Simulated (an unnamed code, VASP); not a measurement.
**TiS2: VASP beside the unnamed code**

One calculation is typed for both programs; each brings its own data sets. How far apart do they land? The cell is taken from a series of runs on this material, whose earlier steps may have relaxed, scaled, displaced or heated it; both programs get it as it stands.

Method: plane waves, with VASP 6.6.1 beside it; PBEsol with D3(BJ), in the unnamed code.

### 1. Set-up

Symmetry: P-3m1, No. 164, trigonal system. The conventional cell has a = 3.241 Å, b = 3.241 Å, c = 5.200 Å, α = 90.00°, β = 90.00°, γ = 120.00°. Nearest to S lie 3 Ti at 2.36 Å. Ti has 6 S at 2.36 Å nearest. Farther neighbours and most contacts between anions are not listed.

### 2. VASP: zone-centre phonons, PBEsol with D3(BJ)

Second derivatives magnify differences that forces hide, and they need a tight electronic threshold.

Lines of VASP's logs that name or quote its potential files are left out.

Input file INCAR:

```
SYSTEM = TiS2
PREC = Accurate
ENCUT = 500
EDIFF = 1E-08
NELM = 120
ISMEAR = 1
SIGMA = 0.2
LREAL = .FALSE.
ALGO = Normal
GGA = PS
IVDW = 12
NBANDS = 18
LASPH = .TRUE.
LORBIT = 11
LWAVE = .FALSE.
LCHARG = .FALSE.
ISIF = 2
IBRION = 6
NFREE = 2
POTIM = 0.015
NSW = 1
GGA_COMPAT = .FALSE.
KPAR = 2
```

Input file POSCAR:

```
TiS2
1.0
    3.2408503074      0.0000000000      0.0000000000
   -1.6204251537      2.8066586961      0.0000000000
    0.0000000000      0.0000000000      5.2002063153
S Ti
2 1
Direct
    0.3333333333      0.6666666667      0.2779910874
    0.6666666667      0.3333333333      0.7220089126
    0.0000000000      0.0000000000      0.0000000000
```

Input file KPOINTS:

```
Automatic mesh
0
Gamma
15 15 8
0 0 0
```

PAW data sets: S and Ti_sv (PBE family, release 64).

Command:

```
> mpirun -np 2 vasp_std
```

Numbers of over 12 decimals in the logs are rounded to 6 here.

Log:

```text
[banner, memory and clock lines left out]
running    2 mpi-ranks, on    1 nodes
 distrk:  each k-point on    1 cores,    2 groups
 distr:  one band on    1 cores,    1 groups

 POSCAR found type information on POSCAR S Ti
 POSCAR found :  2 types and       3 ions
|                                                                             |
|               ----> ADVICE to this user running VASP <----                  |
|                                                                             |
|     You enforced a specific xc type in the INCAR file but a different       |
|     [... a line on the potential file left out ...]
|     I HOPE YOU KNOW WHAT YOU ARE DOING!                                     |
|                                                                             |

 LDA part: xc-table for (Slater+PW92), standard interpolation
 POSCAR, INCAR and KPOINTS ok, starting setup
 FFT: planning ... GRIDC
 FFT: planning ... GRID_SOFT
 FFT: planning ... GRID
 WAVECAR not read
 entering main loop
       N       E                     dE             d eps       ncg     rms          rms(c)
DAV:   1     0.206668715662E+03    0.20667E+03   -0.11678E+04  6912   0.135E+03
DAV:   2    -0.322205271142E+01   -0.20989E+03   -0.20423E+03  7240   0.357E+02
DAV:   3    -0.231856391376E+02   -0.19964E+02   -0.19471E+02  9898   0.102E+02
DAV:   4    -0.239377361177E+02   -0.75210E+00   -0.75025E+00  8976   0.187E+01
DAV:   5    -0.239630579701E+02   -0.25322E-01   -0.25315E-01 10214   0.322E+00    0.165E+01
DAV:   6    -0.219258780002E+02    0.20372E+01   -0.26922E+01  8574   0.451E+01    0.994E+00
DAV:   7    -0.211708574364E+02    0.75502E+00   -0.13288E+01  8890   0.275E+01    0.620E+00
DAV:   8    -0.209959120577E+02    0.17495E+00   -0.20430E+00  8458   0.121E+01    0.206E+00
DAV:   9    -0.209730933331E+02    0.22819E-01   -0.22238E-01  8624   0.412E+00    0.659E-01
DAV:  10    -0.209736264388E+02   -0.53311E-03   -0.12209E-02  8116   0.918E-01    0.249E-01
DAV:  11    -0.209739068383E+02   -0.28040E-03   -0.24666E-03  8852   0.383E-01    0.214E-01
DAV:  12    -0.209735240822E+02    0.38276E-03   -0.10296E-03  9056   0.242E-01    0.806E-02
DAV:  13    -0.209734968538E+02    0.27228E-04   -0.25077E-04  8898   0.126E-01    0.267E-02
DAV:  14    -0.209734945598E+02    0.22940E-05   -0.17559E-05  7590   0.296E-02    0.102E-02
DAV:  15    -0.209734948776E+02   -0.31776E-06   -0.88549E-07  8762   0.648E-03    0.412E-03
DAV:  16    -0.209734949824E+02   -0.10489E-06   -0.71594E-08  8132   0.225E-03    0.111E-03
DAV:  17    -0.209734949539E+02    0.28575E-07   -0.30899E-08  5986   0.117E-03    0.464E-04
DAV:  18    -0.209734949386E+02    0.15317E-07   -0.40502E-09  4148   0.622E-04    0.201E-04
DAV:  19    -0.209734949368E+02    0.17790E-08   -0.70612E-10  4018   0.270E-04
   1 F= -.22191642E+02 E0= -.22191521E+02  d E =-.362241E-03
[... from here on, the cycles between the ionic steps are left out ...]
   2 F= -.22191052E+02 E0= -.22190934E+02  d E =-.354485E-03
   3 F= -.22191052E+02 E0= -.22190934E+02  d E =-.354502E-03
   4 F= -.22190243E+02 E0= -.22190111E+02  d E =-.395095E-03
   5 F= -.22190143E+02 E0= -.22190040E+02  d E =-.307953E-03
   6 F= -.22191050E+02 E0= -.22190940E+02  d E =-.329317E-03
   7 F= -.22191050E+02 E0= -.22190940E+02  d E =-.329276E-03
   8 F= -.22189545E+02 E0= -.22189436E+02  d E =-.327774E-03
 Finite differences progress:
  Degree of freedom:   4/  4
  Displacement:        1/  2
  Total:               7/  8
 bond charge predicted
       N       E                     dE             d eps       ncg     rms          rms(c)
DAV:   1    -0.209435953404E+02    0.27804E-01   -0.25500E+00  8892   0.369E+01    0.457E-01
DAV:   2    -0.209713081060E+02   -0.27713E-01   -0.30624E-01  6914   0.463E+00    0.202E-01
DAV:   3    -0.209714647175E+02   -0.15661E-03   -0.55242E-03  9012   0.669E-01    0.120E-01
DAV:   4    -0.209714339708E+02    0.30747E-04   -0.12158E-03  8836   0.283E-01    0.809E-02
DAV:   5    -0.209713980142E+02    0.35957E-04   -0.29344E-04  9010   0.143E-01    0.349E-02
DAV:   6    -0.209713993661E+02   -0.13519E-05   -0.17135E-05  8584   0.339E-02    0.218E-02
DAV:   7    -0.209713991798E+02    0.18624E-06   -0.25507E-06  8512   0.127E-02    0.653E-03
DAV:   8    -0.209713991763E+02    0.35793E-08   -0.68225E-07  8772   0.619E-03    0.137E-03
DAV:   9    -0.209713991557E+02    0.20593E-07   -0.12672E-07  7964   0.278E-03    0.158E-03
DAV:  10    -0.209713991539E+02    0.17585E-08   -0.74457E-09  4270   0.604E-04
   9 F= -.22189545E+02 E0= -.22189436E+02  d E =-.327763E-03
 Finite differences progress:
  Degree of freedom:   4/  4
  Displacement:        2/  2
  Total:               8/  8
```

From OUTCAR (step 2):

```text
ion  position               nearest neighbor table
   1  0.333  0.667  0.278-   3 2.36   3 2.36   3 2.36
   2  0.667  0.333  0.722-   3 2.36   3 2.36   3 2.36
   3  0.000  0.000  0.000-   1 2.36   2 2.36   2 2.36   1 2.36   2 2.36   1 2.36

  LATTYP: Found a hexagonal cell.
 ALAT       =     3.2408503074
 C/A-ratio  =     1.6045808421

 Subroutine GETGRP returns: Found 12 space group operations
 (whereof 12 operations were pure point group operations)

The static configuration has the point symmetry D_3d.

 Found    192 irreducible k-points:

   k-points           NKPTS =    192   k-points in BZ     NKDIM =    192   number of bands    NBANDS=     18

   dimension x,y,z NGX =    24 NGY =   24 NGZ =   40
   dimension x,y,z NGXF=    48 NGYF=   48 NGZF=   80

   ENCUT  =  500.0 eV  36.75 Ry    6.06 a.u.   5.91  5.91  9.48*2*pi/ulx,y,z

   NELECT =      24.0000    total number of electrons

 k-points in reciprocal lattice and weights: Automatic mesh
   0.00000000  0.00000000  0.00000000       0.001
   0.06666667  0.00000000  0.00000000       0.003
   0.13333333  0.00000000  0.00000000       0.003
   0.20000000  0.00000000  0.00000000       0.003
   0.26666667  0.00000000  0.00000000       0.003
   0.33333333  0.00000000  0.00000000       0.003
   0.40000000  0.00000000  0.00000000       0.003
   0.46666667  0.00000000  0.00000000       0.003
   0.06666667  0.06666667  0.00000000       0.003
[...]
0.33333333  0.26666667  0.50000000       0.007
   0.33333333  0.33333333  0.50000000       0.001

 Edisp (eV)   -1.21815

 average (electrostatic) potential at core
       1 -83.6815       2 -83.7281       3 -73.2256

 E-fermi :   7.7130

 k-point     1 :       0.0000    0.0000    0.0000
  band No.  band energies     occupation
    ...
      5      -7.0900      2.00000
      6      -4.4343      2.00000
      7       1.1796      2.00000
      8       4.9906      2.00000
      9       4.9906      2.00000
     10       8.2039     -0.00283
     11       8.2039     -0.00283
     12       8.4319     -0.00000
     13       8.4432     -0.00000
     14       8.4432     -0.00000
    ...

 k-point     2 :       0.0667    0.0000    0.0000
  band No.  band energies     occupation
    ...
      6      -4.4222      2.00000
      7       1.2579      2.00000
      8       4.8708      2.00000
      9       5.0100      2.00000
     10       7.5371      2.01526
     11       7.7793      0.47148
     12       8.3304     -0.00011
     13       8.4792     -0.00000
     14       8.8134     -0.00000
     15       8.8264     -0.00000
    ...

 k-point     3 :       0.1333    0.0000    0.0000
  band No.  band energies     occupation
    ...
      7       1.4874      2.00000
      8       4.5624      2.00000
      9       5.0609      2.00000
     10       6.5002      2.00000
     11       7.2651      2.00685
     12       7.9365     -0.06686
     13       8.3781     -0.00003
     14       9.1242     -0.00000
     15       9.1561     -0.00000
     16      11.3286     -0.00000
    ...

 Edisp (eV)   -1.21815

  Total       1.26659     1.26659     1.29818     0.00000    -0.00000     0.00000
  in kB      42.90202    42.90202    43.97197     0.00000    -0.00000     0.00000
  external pressure =       43.26 kB  Pullay stress =        0.00 kB

  energy-cutoff  :      500.00
  volume of cell :       47.30
      direct lattice vectors                 reciprocal lattice vectors
     3.240850307  0.000000000  0.000000000     0.308560996  0.178147774  0.000000000
    -1.620425154  2.806658696  0.000000000     0.000000000  0.356295549  0.000000000
     0.000000000  0.000000000  5.200206315     0.000000000  0.000000000  0.192300063

 POSITION                                       TOTAL-FORCE (eV/Angst)
 -----------------------------------------------------------------------------------
     -0.00000      1.87111      1.44561         0.000000     -0.000000     -0.135783
      1.62043      0.93555      3.75460        -0.000000      0.000000     -0.144011
      0.00000      0.00000     -0.01500        -0.000000     -0.000000      0.279794
 -----------------------------------------------------------------------------------
    total drift:                                0.000001      0.000000     -0.000142

  FREE ENERGIE OF THE ION-ELECTRON SYSTEM (eV)
  ---------------------------------------------------
  free  energy   TOTEN  =       -22.1895448831 eV

  energy  without entropy=      -22.1892171197  energy(sigma->0) =      -22.18943563

 Eigenvectors and eigenvalues of the dynamical matrix
 ----------------------------------------------------

   1 f  =   12.896572 THz    81.031551 2PiTHz  430.183334 cm-1    53.335912 meV
             X         Y         Z           dx          dy          dz
     -0.000000  1.871106  1.445611    -0.000000    0.000000   -0.462365
      1.620425  0.935553  3.754595     0.000000    0.000000   -0.462365
      0.000000  0.000000  0.000000     0.000000    0.000000    0.756596

   2 f  =   11.188776 THz    70.301155 2PiTHz  373.217407 cm-1    46.273040 meV
             X         Y         Z           dx          dy          dz
     -0.000000  1.871106  1.445611     0.000000    0.000000    0.707107
      1.620425  0.935553  3.754595     0.000000   -0.000000   -0.707107
      0.000000  0.000000  0.000000    -0.000000   -0.000000    0.000000

   3 f  =    7.721202 THz    48.513742 2PiTHz  257.551569 cm-1    31.932310 meV
             X         Y         Z           dx          dy          dz
     -0.000000  1.871106  1.445611    -0.000006   -0.707107    0.000000
      1.620425  0.935553  3.754595     0.000006    0.707107   -0.000000
      0.000000  0.000000  0.000000    -0.000000   -0.000000    0.000000

   4 f  =    7.721202 THz    48.513742 2PiTHz  257.551569 cm-1    31.932310 meV
             X         Y         Z           dx          dy          dz
     -0.000000  1.871106  1.445611    -0.707107    0.000006    0.000000
      1.620425  0.935553  3.754595     0.707107   -0.000006   -0.000000
      0.000000  0.000000  0.000000     0.000000   -0.000000    0.000000

   5 f  =    6.868175 THz    43.154016 2PiTHz  229.097658 cm-1    28.404477 meV
             X         Y         Z           dx          dy          dz
     -0.000000  1.871106  1.445611    -0.000002   -0.462618    0.000000
      1.620425  0.935553  3.754595    -0.000002   -0.462618    0.000000
      0.000000  0.000000  0.000000     0.000003    0.756287    0.000000

   6 f  =    6.868175 THz    43.154016 2PiTHz  229.097658 cm-1    28.404477 meV
             X         Y         Z           dx          dy          dz
     -0.000000  1.871106  1.445611    -0.462618    0.000002    0.000000
      1.620425  0.935553  3.754595    -0.462618    0.000002   -0.000000
      0.000000  0.000000  0.000000     0.756287   -0.000003    0.000000

   7 f/i=    0.001407 THz     0.008841 2PiTHz    0.046938 cm-1     0.005820 meV
             X         Y         Z           dx          dy          dz
     -0.000000  1.871106  1.445611    -0.000000    0.000000   -0.534994
      1.620425  0.935553  3.754595     0.000000    0.000000   -0.534994
      0.000000  0.000000  0.000000     0.000000    0.000000   -0.653882

   8 f/i=    0.004000 THz     0.025131 2PiTHz    0.133414 cm-1     0.016541 meV
             X         Y         Z           dx          dy          dz
     -0.000000  1.871106  1.445611     0.534701    0.008931    0.000000
      1.620425  0.935553  3.754595     0.534701    0.008931   -0.000000
      0.000000  0.000000  0.000000     0.654149    0.010926    0.000000

   9 f/i=    0.004000 THz     0.025131 2PiTHz    0.133414 cm-1     0.016541 meV
             X         Y         Z           dx          dy          dz
     -0.000000  1.871106  1.445611     0.008931   -0.534701   -0.000000
      1.620425  0.935553  3.754595     0.008931   -0.534701   -0.000000
      0.000000  0.000000  0.000000     0.010926   -0.654149    0.000000

 ELASTIC MODULI CONTR FROM IONIC RELAXATION (kBar)
 Direction    XX          YY          ZZ          XY          YZ          ZX
 --------------------------------------------------------------------------------
 XX        -471.8317   -298.7072   -627.4510     -0.0000    258.3511      0.0000
 YY        -298.7072   -471.8317   -627.4510      0.0000   -258.3511     -0.0000
 ZZ        -627.4510   -627.4510  -1021.8685     -0.0000      0.0000      0.0000
 XY          -0.0000      0.0000     -0.0000    -86.5623      0.0000    258.3510
 YZ         258.3511   -258.3511      0.0000      0.0000   -771.0666     -0.0000
 ZX           0.0000     -0.0000      0.0000    258.3510     -0.0000   -771.0663
 --------------------------------------------------------------------------------

 total charge
# of ion       s       p       d       tot
------------------------------------------
    1        1.356   2.363   0.000   3.719
    2        1.356   2.363   0.000   3.719
    3        2.203   6.229   1.945  10.377
--------------------------------------------------
tot          4.914  10.954   1.945  17.814

[... 3 further parts left out ...]
```

CONTCAR:

```
TiS2
   1.00000000000000
     3.2408503074000001    0.0000000000000000    0.0000000000000000
    -1.6204251537000001    2.8066586961000000    0.0000000000000000
     0.0000000000000000    0.0000000000000000    5.2002063153000000
  S               Ti
     2     1
Direct
     0.3333333332999970    0.6666666667000030    0.2779910873999967
     0.6666666667000030    0.3333333332999970    0.7220089126000033
     0.0000000000000000    0.0000000000000000   -0.0028845009391007
```

This run has no spin polarisation, so a moment on Ti, if there is one, isn't seen.

Levels, forces or a CONTCAR printed for this step are those of its last displaced cell, not of the structure at rest.

[end of part 1 of 2]

[Lines on the potential files, build, host, timing and source positions are cut from VASP's logs without a mark.]

[Logs are printed without paths, hosts, clocks, repeated set-up lines and the standing remarks that a program may print on its own settings, such as how far it seeks lower states.]

[Hosts, paths, dates, database ids (printed as entryN), source tags and the programs' standing remarks are cut or masked in the printed files.]

[VASP runs that did not converge can be left out without a line of their own.]
